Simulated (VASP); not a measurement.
Runs of VASP 6.6.1 on Hf2Zr3. All rows change the cell; the cell of one of them follows. The cell holds a slab with vacuum, 5 atoms: a = 3.219 Å, b = 3.219 Å, c = 25.200 Å, α = 90.00°, β = 90.00°, γ = 120.00°. 

| task | level | potentials or basis | spin | U | cell | k mesh | cutoff (eV) | smearing | atoms held fixed (from 0) | gap on the mesh (eV) | largest force (eV/Å) | work function (eV) |
| --- | --- | --- | --- | --- | --- | --- | --- | --- | --- | --- | --- | --- |
| single point | PBE | VASP PAW PBE potentials, release 64 (Zr_sv, Hf_pv) | off | - | the (0 0 1) slab of HfZr, cut from the database cell, not relaxed | 10 × 10 × 1 | 520 | fermi-dirac 0.05 eV | - | none | (b) | - |
| work function | PBE | VASP PAW PBE potentials, release 64 (Zr_sv, Hf_pv) | off | - | the (0 0 1) slab of HfZr, cut from the database cell, not relaxed | 10 × 10 × 1 | 520 | gaussian 0.05 eV | - | none | (a) | 4.28 |
| work function | RPBE+U | VASP PAW PBE potentials, release 64 (Zr_sv, Hf_pv) | SOC, no magnetisation | Hf d U = 4.5 eV, Zr d U = 2 eV | the (0 0 1) slab of HfZr, cut from the database cell, not relaxed | 7 × 7 × 1 | 520 | fermi-dirac 0.05 eV | - | - | 0.70 | 4.21 |
| relaxation of the atoms | PBE+dDsC | VASP PAW PBE potentials, release 64 (Zr_sv, Hf_pv) | off | - | atoms relaxed from: the (0 0 1) slab of HfZr, cut from the database cell, not relaxed | 10 × 10 × 1 | 520 | gaussian 0.05 eV | [0, 3] | none | - | - |
| core levels | revPBE+D4+U | VASP PAW PBE potentials, release 64 (Zr_sv, Hf) | off | Hf d U = 7 eV, Zr d U = 8 eV | the (0 0 1) slab of HfZr, cut from the database cell, not relaxed; atoms moved at random, drawn with an rms of 0.15 Å | 10 × 10 × 1 | 500 | gaussian 0.1 eV | - | none | 1.61 | - |

Q: Estimate the missing entries.

A: (a) 0.74; (b) 0.73.

Caveats: the PAW data sets were made with another functional, which shifts forces and pressure a little (some runs); the U is typed as a test and isn't derived for this compound (some runs); U without spin polarisation on a metal has little footing (some runs).

A k mesh can miss the band edges, and rows without SOC leave out spin-orbit coupling on Hf, Zr.

A gap of «none» marks a metal or a gap under the smearing width.

The runs don't all hold the same shells in valence.

Run times: 5 timed runs behind this took 2 to 20 min of wall time each (median 3 min), on one MPI rank of Intel Xeon 6975P-C (Granite Rapids). For example: PBE single point, 2 min. Launch command of the longest: `mpirun -np 1 vasp_std > vasp.out`. The hosts were shared, so the times are rough.
